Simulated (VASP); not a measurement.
# LuB2Ru3 (P6/mmm) in VASP: notebook

LuB2Ru3 is run at these levels: r2SCAN; tasks: single point.

Program: VASP 6.6.1. These are calculated values, not measurements. Logs are shortened: lines on timing, memory, paths and dates and some standing lists are left out, and cuts for length are marked.

### 1 The cell of the first run

Symmetry: P6/mmm, No. 191, hexagonal system. Conventional cell: a = 5.332 Å, b = 5.332 Å, c = 2.948 Å, α = 90.00°, β = 90.00°, γ = 120.00°. Lu (site symmetry 6/mmm) has 2 Lu at 2.95 Å and 12 Ru at 3.05 Å and 6 B at 3.08 Å within 3.9 Å. B (site symmetry -6m2) has 6 Ru at 2.13 Å within 2.8 Å. Within 2.8 Å of Ru (site symmetry mmm) lie 4 B at 2.13 Å and 4 Ru at 2.67 Å.

### 2 Single point, r2SCAN

POSCAR reads:

```
LuB2Ru3
1.0
    5.3317263578      0.0000000000      0.0000000000
   -2.6658631789      4.6174104719      0.0000000000
    0.0000000000      0.0000000000      2.9479507300
Lu B Ru
1 2 3
Direct
    0.0000000000      0.0000000000      0.0000000000
    0.3333333333      0.6666666667      0.0000000000
    0.6666666667      0.3333333333      0.0000000000
    0.5000000000      0.0000000000      0.5000000000
    0.5000000000      0.5000000000      0.5000000000
    0.0000000000      0.5000000000      0.5000000000
```

INCAR.step1 reads:

```
SYSTEM = LuB2Ru3
PREC = Accurate
ENCUT = 520
ISMEAR = -1
SIGMA = 0.1
LREAL = .False.
LASPH = .True.
NELM = 80
NBANDS = 46
GGA = PE
ALGO = Normal
EDIFF = 1E-4
LWAVE = .True.
LCHARG = .False.
```

INCAR.step2 reads:

```
SYSTEM = LuB2Ru3
PREC = Accurate
ENCUT = 520
EDIFF = 1E-7
ISMEAR = -1
SIGMA = 0.1
LREAL = .False.
LASPH = .True.
NELM = 80
ALGO = Normal
ISIF = 2
LWAVE = .False.
LCHARG = .False.
METAGGA = R2SCAN
LMIXTAU = .True.
NBANDS = 46
ISTART = 1
```

KPOINTS reads:

```
regular mesh
0
Gamma
  7 7 11
  0 0 0
```

Potentials or basis: VASP PAW PBE potentials, release 64 (Lu, B, Ru_pv).

The run is started by

```
$ cat potpaw_PBE.64/Lu/POTCAR potpaw_PBE.64/B/POTCAR potpaw_PBE.64/Ru_pv/POTCAR > POTCAR
$ cp INCAR.step1 INCAR
$ mpirun -np 1 vasp_std > vasp.out
$ cp INCAR.step2 INCAR
$ mpirun -np 1 vasp_std > vasp.out
```

OUTCAR:

```text
SYSTEM = LuB2Ru3
   PREC = Accurate
   ENCUT = 520
   EDIFF = 1E-7
   ISMEAR = -1
   LREAL = .False.
   LASPH = .True.
   NELM = 80
   ISIF = 2
   METAGGA = R2SCAN
   ISTART = 1

 ion  position               nearest neighbor table
   1  0.000  0.000  0.000-   4 3.05   4 3.05   4 3.05   4 3.05   5 3.05   6 3.05   6 3.05   6 3.05
                             6 3.05   5 3.05   5 3.05   5 3.05
   2  0.333  0.667  0.000-   6 2.13   6 2.13   4 2.13   4 2.13   5 2.13   5 2.13
   3  0.667  0.333  0.000-   6 2.13   6 2.13   4 2.13   4 2.13   5 2.13   5 2.13
   4  0.500  0.000  0.500-   2 2.13   3 2.13   2 2.13   3 2.13   5 2.67   6 2.67   5 2.67   6 2.67
                             1 3.05   1 3.05   1 3.05   1 3.05
   5  0.500  0.500  0.500-   2 2.13   3 2.13   2 2.13   3 2.13   6 2.67   6 2.67   4 2.67   4 2.67
                             1 3.05   1 3.05   1 3.05   1 3.05
   6  0.000  0.500  0.500-   2 2.13   3 2.13   2 2.13   3 2.13   5 2.67   5 2.67   4 2.67   4 2.67
                             1 3.05   1 3.05   1 3.05   1 3.05

  LATTYP: Found a hexagonal cell.
 ALAT       =     5.3317263578
 C/A-ratio  =     0.5529073572

  Lattice vectors:

 A1 = (   5.3317263578,   0.0000000000,   0.0000000000)
 A2 = (  -2.6658631789,   4.6174104719,   0.0000000000)
 A3 = (   0.0000000000,   0.0000000000,   2.9479507300)

Analysis of symmetry for initial positions (statically):
=====================================================================
 Subroutine PRICEL returns:
 Original cell was already a primitive cell.

 Routine SETGRP: Setting up the symmetry group for a
 hexagonal supercell.

 Subroutine GETGRP returns: Found 24 space group operations
 (whereof 24 operations were pure point group operations)
 out of a pool of 24 trial point group operations.

The static configuration has the point symmetry D_6h.

Analysis of symmetry for dynamics (positions and initial velocities):
=====================================================================
 Subroutine PRICEL returns:
 Original cell was already a primitive cell.

 Routine SETGRP: Setting up the symmetry group for a
 hexagonal supercell.

 Subroutine GETGRP returns: Found 24 space group operations
 (whereof 24 operations were pure point group operations)
 out of a pool of 24 trial point group operations.

The dynamic configuration has the point symmetry D_6h.

 Subroutine INISYM returns: Found 24 space group operations
 (whereof 24 operations are pure point group operations),
 and found     1 'primitive' translations

----------------------------------------------------------------------------------------

                                     Primitive cell

  volume of cell :      72.5749

  direct lattice vectors                    reciprocal lattice vectors
     5.331726358  0.000000000  0.000000000     0.187556512  0.108285803  0.000000000
    -2.665863179  4.617410472  0.000000000     0.000000000  0.216571606  0.000000000
     0.000000000  0.000000000  2.947950730     0.000000000  0.000000000  0.339218695

  length of vectors
     5.331726358  5.331726358  2.947950730     0.216571606  0.216571606  0.339218695

  position of ions in fractional coordinates (direct lattice)
     0.000000000  0.000000000  0.000000000
     0.333333333  0.666666667  0.000000000
     0.666666667  0.333333333  0.000000000
     0.500000000  0.000000000  0.500000000
     0.500000000  0.500000000  0.500000000
     0.000000000  0.500000000  0.500000000

  ion indices of the primitive-cell ions
   primitive index   ion index
                 1           1
                 2           2
                 3           3
                 4           4
                 5           5
                 6           6

----------------------------------------------------------------------------------------

 KPOINTS: regular mesh

Automatic generation of k-mesh.
 Grid dimensions read from file:
 generate k-points for:    7    7   11

 Generating k-lattice:

  Cartesian coordinates                     Fractional coordinates (reciprocal lattice)
     0.026793787  0.015469400  0.000000000     0.142857143  0.000000000  0.000000000
     0.000000000  0.030938801  0.000000000     0.000000000  0.142857143  0.000000000
     0.000000000  0.000000000  0.030838063     0.000000000  0.000000000  0.090909091

  Length of vectors
     0.030938801  0.030938801  0.030838063

  Shift w.r.t. Gamma in fractional coordinates (k-lattice)
     0.000000000  0.000000000  0.000000000

 Subroutine IBZKPT returns following result:
 ===========================================

 Found     48 irreducible k-points:

 Following reciprocal coordinates:
            Coordinates               Weight
  0.000000  0.000000  0.000000      1.000000
  0.142857  0.000000  0.000000      6.000000
  0.285714  0.000000  0.000000      6.000000
  0.428571  0.000000  0.000000      6.000000
  0.142857  0.142857  0.000000      6.000000
  0.285714  0.142857  0.000000     12.000000
[... 16 lines left out ...]
  0.428571  0.142857  0.181818     12.000000
  0.285714  0.285714  0.181818     12.000000
 [... further k-points ...]
   k-points           NKPTS =     48   k-points in BZ     NKDIM =     48   number of bands    NBANDS=     46
   number of dos      NEDOS =    301   number of ions     NIONS =      6
   total plane-waves  NPLWV =  38400
   dimension x,y,z NGX =    40 NGY =   40 NGZ =   24
   dimension x,y,z NGXF=    80 NGYF=   80 NGZF=   48
   ions per type =               1   2   3
   NGX,Y,Z   is equivalent  to a cutoff of  12.47, 12.47, 13.53 a.u.
   NGXF,Y,Z  is equivalent  to a cutoff of  24.94, 24.94, 27.07 a.u.
 SYSTEM =  LuB2Ru3
   PREC   = accura    normal or accurate (medium, high low for compatibility)
   ISTART =      1    job   : 0-new  1-cont  2-samecut
   ICHARG =      0    charge: 1-file 2-atom 10-const
   ISPIN  =      1    spin polarized calculation?
   LNONCOLLINEAR =      F non collinear calculations
   LSORBIT =      F    spin-orbit coupling
   LASPH  =      T    aspherical Exc in radial PAW
   ENCUT  =  520.0 eV  38.22 Ry    6.18 a.u.   9.91  9.91  5.48*2*pi/ulx,y,z
   NELM   =     80;   NELMIN=  2; NELMDL=  0     # of ELM steps
   EDIFF  = 0.1E-06   stopping-criterion for ELM
   LREAL  =      F    real-space projection
   EDIFFG = 0.1E-05   stopping-criterion for IOM
   NSW    =      0    number of steps for IOM
   IBRION =     -1    ionic relax: 0-MD 1-quasi-New 2-CG
   NFREE  =      0    steps in history (QN), initial steepest desc. (CG)
   ISIF   =      2    stress and relaxation
   ISYM   =      2    0-nonsym 1-usesym 2-fastsym
   POTIM  = 0.5000    time-step for ionic-motion
   TEBEG  =    0.0;   TEEND  =   0.0 temperature during run
   PSTRESS=    0.0 pullay stress
   NELECT =      73.0000    total number of electrons
   NUPDOWN=      -1.0000    fix difference up-down
   EMIN   =  10.00;   EMAX   =-10.00  energy-range for DOS
   EFERMI =   0.00;   METHOD = LEGACY
   ISMEAR =    -1;   SIGMA  =   0.10  broadening in eV -4-tet -1-fermi 0-gaus
   EFERMI_NEDOS =   21; number of points for ismear=-14 and -15
   IALGO  =     38    algorithm
   IMIX   =      4    mixing-type and parameters
     AMIX     =   0.40;   BMIX     =  1.00
     AMIX_MAG =   1.60;   BMIX_MAG =  1.00
  volume/ion in A,a.u.               =      12.10        81.63
  Fermi-wavevector in a.u.,A,eV,Ry     =   1.640289  3.099696 36.607110  2.690547
  Thomas-Fermi vector in A             =   2.730952
   LORBIT       =      0    0 simple, 1 ext, 2 COOP (PROOUT), +10 PAW based schemes
   METAGGA = R2SCAN    functional components
   LHFCALC =     F    Hartree Fock is set to
   AEXX    =    0.0000 exact exchange contribution
   IVDW    =     0    specifies the selected vdW correction
   LEPSILON=     F    determine dielectric tensor
   LRPA    =     F    only Hartree local field effects (RPA)
 non-spin polarized calculation
  energy-cutoff  :      520.00
  volume of cell :       72.57
 maximum number of plane-waves:      1976
 NGX is ok and might be reduce to    40
   NGX = 19   NGY = 19   NGZ = 11

 number of electron      73.0000013 magnetization

 Free energy of the ion-electron system (eV)
  ---------------------------------------------------
  ext. energy  EPLUGINS =         0.00000000
  ---------------------------------------------------
  free energy    TOTEN  =      -131.89393502 eV

  energy without entropy =     -131.79247023  energy(sigma->0) =     -131.84320262

 E-fermi :   9.3057     XC(G=0): -14.6481

 val. band max:        9.2524072459   @ k =   0.1429   0.0000   0.1818
 cond. band min:       9.3263090325   @ k =   0.1429   0.1429   0.0000
 fundamental gap:      0.0739017866
 Fermi energy:         9.3057448970

 k-point     1 :       0.0000    0.0000    0.0000
  band No.  band energies     occupation
      1     -47.9387      2.00000
      2     -35.3192      2.00000
      3     -34.6843      2.00000
      4     -34.6843      2.00000
      5     -34.5020      2.00000
      6     -34.3825      2.00000
[... 38 lines left out ...]
     45      15.8432      0.00000
     46      16.7988      0.00000

 k-point     2 :       0.1429    0.0000    0.0000
  band No.  band energies     occupation
      1     -47.9387      2.00000
      2     -35.2852      2.00000
      3     -34.6928      2.00000
      4     -34.6648      2.00000
      5     -34.4968      2.00000
      6     -34.3878      2.00000
[... 38 lines left out ...]
     45      15.5897      0.00000
     46      16.5846      0.00000

 k-point     3 :       0.2857    0.0000    0.0000
  band No.  band energies     occupation
      1     -47.9389      2.00000
      2     -35.1955      2.00000
      3     -34.7232      2.00000
      4     -34.6142      2.00000
      5     -34.4827      2.00000
      6     -34.4021      2.00000
[... 38 lines left out ...]
     45      15.1203      0.00000
     46      16.2105      0.00000

 k-point     4 :       0.4286    0.0000    0.0000
  band No.  band energies     occupation
      1     -47.9391      2.00000
      2     -35.0972      2.00000
      3     -34.7733      2.00000
      4     -34.5614      2.00000
      5     -34.4659      2.00000
      6     -34.4190      2.00000
[... 920 lines left out ...]
     45      15.0821      0.00000
     46      15.9924      0.00000

 k-point    23 :       0.4286    0.1429    0.1818
  band No.  band energies     occupation
      1     -47.9164      2.00000
      2     -35.0392      2.00000
      3     -34.8112      2.00000
      4     -34.5415      2.00000
      5     -34.5246      2.00000
      6     -34.5077      2.00000
[... 38 lines left out ...]
     45      15.0931      0.00000
     46      15.8658      0.00000

 k-point    24 :       0.2857    0.2857    0.1818
  band No.  band energies     occupation
      1     -47.9164      2.00000
      2     -34.9997      2.00000
      3     -34.8577      2.00000
      4     -34.5363      2.00000
      5     -34.5131      2.00000
      6     -34.5080      2.00000
[... 38 lines left out ...]
     45      15.1439      0.00000
     46      15.5658      0.00000

 [... further k-points ...]
[... 5 lines left out ...]
  --------------------------------------------------------------------------------------
  -------------------------------------------------------------------------------------
  Total        8.1123597      8.1123597      7.9336676      0.0000000     -0.0000000      0.0000000
  in kB      179.0899545    179.0899545    175.1451145      0.0000000     -0.0000000      0.0000000
  external PRESSURE =     177.7750078 kB  Pullay stress =       0.0000000 kB

 VOLUME and BASIS-vectors are now :
 -----------------------------------------------------------------------------
  energy-cutoff  :      520.00
  volume of cell :       72.57
      direct lattice vectors                 reciprocal lattice vectors
     5.331726358  0.000000000  0.000000000     0.187556512  0.108285803  0.000000000
    -2.665863179  4.617410472  0.000000000     0.000000000  0.216571606  0.000000000
     0.000000000  0.000000000  2.947950730     0.000000000  0.000000000  0.339218695

 POSITION                                       TOTAL-FORCE (eV/Angst)
 -----------------------------------------------------------------------------------
      0.00000      0.00000      0.00000         0.000000      0.000000      0.000000
     -0.00000      3.07827      0.00000         0.000000     -0.000000      0.000000
      2.66586      1.53914      0.00000        -0.000000      0.000000     -0.000000
      2.66586      0.00000      1.47398         0.000000      0.000000      0.000000
      1.33293      2.30871      1.47398         0.000000      0.000000      0.000000
     -1.33293      2.30871      1.47398         0.000000      0.000000      0.000000
 -----------------------------------------------------------------------------------
    total drift:                               -0.000000      0.000000     -0.000000

  FREE ENERGIE OF THE ION-ELECTRON SYSTEM (eV)
  ---------------------------------------------------
  free  energy   TOTEN  =      -131.8939350157 eV

  energy  without entropy=     -131.7924702280  energy(sigma->0) =     -131.84320262
```

Run time: 6.5 min. Hardware: 1 thread of AMD EPYC 9R45 (Zen 5), shared host; peak memory 0.28 GiB.

Results:

```
Free energy            : -131.8939 eV
Pressure               : 17.8 GPa
Band gap on the k mesh : zero (an odd number of electrons rules out a gap without spin polarisation)
```

Levels at points of the mesh, in eV from the Fermi level:
| k point | band 33 | band 34 | band 35 | band 36 | band 37 | band 38 | band 39 | band 40 | band 41 | band 42 |
| --- | --- | --- | --- | --- | --- | --- | --- | --- | --- | --- |
| (0.00, 0.00, 0.00) | -0.84 | -0.82 | -0.82 | 0.15 | 0.15 | 0.49 | 1.56 | 2.26 | 2.42 | 4.08 |

Caveat: the cell stands under pressure; the PAW data sets were made with another functional, which shifts forces and pressure a little; spin-orbit coupling is left out, which moves the levels of the heavy elements.

### 3 Single point, r2SCAN

This run uses another cell than the first one, of 12.35 Å³/atom.

Changes to POSCAR since step 2:

```diff
@@ -2,5 +2,5 @@
 1.0
-    5.3317263578      0.0000000000      0.0000000000
-   -2.6658631789      4.6174104719      0.0000000000
-    0.0000000000      0.0000000000      2.9479507300
+    5.3692749627      0.0000000000      0.0000000000
+   -2.6846374814      4.6499285176      0.0000000000
+    0.0000000000      0.0000000000      2.9687116300
 Lu B Ru
```

INCAR.step1 reads:

```
SYSTEM = LuB2Ru3
  ALGO = Normal
  EDIFF = 1E-4
  ENCUT = 520
  GGA = PE
  ISMEAR = -1
  LASPH = .TRUE.
  LCHARG = .FALSE.
  LREAL = .FALSE.
  LWAVE = .TRUE.
  NBANDS = 46
  NELM = 100
  PREC = Accurate
  SIGMA = 0.1
```

INCAR.step2 reads:

```
SYSTEM = LuB2Ru3
  ALGO = Normal
  EDIFF = 1E-6
  ENCUT = 520
  ISIF = 2
  ISMEAR = -1
  ISTART = 1
  LASPH = .TRUE.
  LCHARG = .FALSE.
  LMIXTAU = .TRUE.
  LREAL = .FALSE.
  LWAVE = .FALSE.
  METAGGA = R2SCAN
  NBANDS = 46
  NELM = 100
  PREC = Accurate
  SIGMA = 0.1
```

KPOINTS reads:

```
k-points
0
G
  7 7 11
  0 0 0
```

Potentials or basis: VASP PAW PBE potentials, release 64 (Lu, B, Ru_pv).

The run is started by

```
$ cat potpaw_PBE.64/Lu/POTCAR potpaw_PBE.64/B/POTCAR potpaw_PBE.64/Ru_pv/POTCAR > POTCAR
$ cp INCAR.step1 INCAR
$ mpirun -np 1 vasp_std > vasp.out
$ cp INCAR.step2 INCAR
$ mpirun -np 1 vasp_std > vasp.out
```

Wall time 5.1 min (1 thread of AMD EPYC 9R45 (Zen 5), shared host); peak memory 0.28 GiB.

The run converged. Its results:

```yaml
Free_energy: -132.0360 eV
Pressure: 11.3 GPa
Band_gap_on_the_k_mesh: zero (an odd number of electrons rules out a gap without spin polarisation)
```

Stress tensor (GPa, compression positive):
```
11.47  0.00  0.00
 0.00 11.47  0.00
 0.00  0.00 11.05
```

Levels at points of the mesh, in eV from the Fermi level:
```tsv
k point	band 34	band 35	band 36	band 37	band 38	band 39	band 40	band 41
(0.00, 0.00, 0.00)	-0.81	-0.81	0.14	0.14	0.47	1.55	2.25	2.34
```

Caveat: the cell stands under pressure; the PAW data sets were made with another functional, which shifts forces and pressure a little; spin-orbit coupling is left out, which moves the levels of the heavy elements.

### 4 Single point, r2SCAN

This run uses another cell than the first one, of 12.61 Å³/atom.

Changes to POSCAR since step 3:

```diff
@@ -2,5 +2,5 @@
 1.0
-    5.3692749627      0.0000000000      0.0000000000
-   -2.6846374814      4.6499285176      0.0000000000
-    0.0000000000      0.0000000000      2.9687116300
+    5.4063056156      0.0000000000      0.0000000000
+   -2.7031528078      4.6819980038      0.0000000000
+    0.0000000000      0.0000000000      2.9891861500
 Lu B Ru
```

INCAR.step1 reads:

```
SYSTEM = LuB2Ru3
PREC = Accurate
ENCUT = 520
ISMEAR = -1
SIGMA = 0.1
LREAL = .False.
LASPH = .True.
NELM = 60
NBANDS = 46
GGA = PE
ALGO = Normal
EDIFF = 1E-4
LWAVE = .True.
LCHARG = .False.
```

INCAR.step2 reads:

```
SYSTEM = LuB2Ru3
PREC = Accurate
ENCUT = 520
EDIFF = 1E-7
ISMEAR = -1
SIGMA = 0.1
LREAL = .False.
LASPH = .True.
NELM = 60
ALGO = Normal
ISIF = 2
LWAVE = .False.
LCHARG = .False.
METAGGA = R2SCAN
LMIXTAU = .True.
NBANDS = 46
ISTART = 1
```

KPOINTS reads:

```
Automatic mesh
0
Gamma
  7 7 11
  0 0 0
```

The run is started by

```
$ cat potpaw_PBE.64/Lu/POTCAR potpaw_PBE.64/B/POTCAR potpaw_PBE.64/Ru_pv/POTCAR > POTCAR
$ cp INCAR.step1 INCAR
$ mpirun -np 1 vasp_std > vasp.out
$ cp INCAR.step2 INCAR
$ mpirun -np 1 vasp_std > vasp.out
```

Wall time 6.1 min (1 thread of AMD EPYC 9R45 (Zen 5), shared host); peak memory 0.28 GiB.

It converged, with:

```
Free energy            : -132.1192 eV
Pressure               : 5.6 GPa
Band gap on the k mesh : zero (an odd number of electrons rules out a gap without spin polarisation)
```

Stress tensor (GPa, compression positive):
```
5.74 0.00 0.00
0.00 5.74 0.00
0.00 0.00 5.29
```

Levels at points of the mesh, in eV from the Fermi level:
```csv
k point,band 33,band 34,band 35,band 36,band 37,band 38,band 39,band 40,band 41,band 42
"(0.00, 0.00, 0.00)",-0.82,-0.78,-0.78,0.13,0.13,0.45,1.54,2.24,2.27,3.88
```

Caveat: the cell stands under pressure; the PAW data sets were made with another functional, which shifts forces and pressure a little; spin-orbit coupling is left out, which moves the levels of the heavy elements.

### 5 Summary

| cell | gap on the mesh (eV) | pressure (GPa) |
| --- | --- | --- |
| a = 5.332, b = 5.332, c = 2.948 Å, angles 90.0, 90.0, 120.0°, 6 atoms | none | 17.8 |
| a = 5.369, b = 5.369, c = 2.969 Å, angles 90.0, 90.0, 120.0°, 6 atoms | none | 11.3 |
| a = 5.406, b = 5.406, c = 2.989 Å, angles 90.0, 90.0, 120.0°, 6 atoms | none | 5.6 |

Alike in all rows: task single point; level r2SCAN; potentials or basis VASP PAW PBE potentials, release 64 (Lu, B, Ru_pv); no spin polarisation; k mesh 7 × 7 × 11; cutoff (eV) 520; smearing fermi-dirac 0.1 eV.

Caveats: the cell stands under pressure; the PAW data sets were made with another functional, which shifts forces and pressure a little; spin-orbit coupling is left out, which moves the levels of the heavy elements.

Absolute energies hang on the potentials; compare differences alone.

The gap in the log of VASP goes by the Fermi energy; the results here count the filled bands.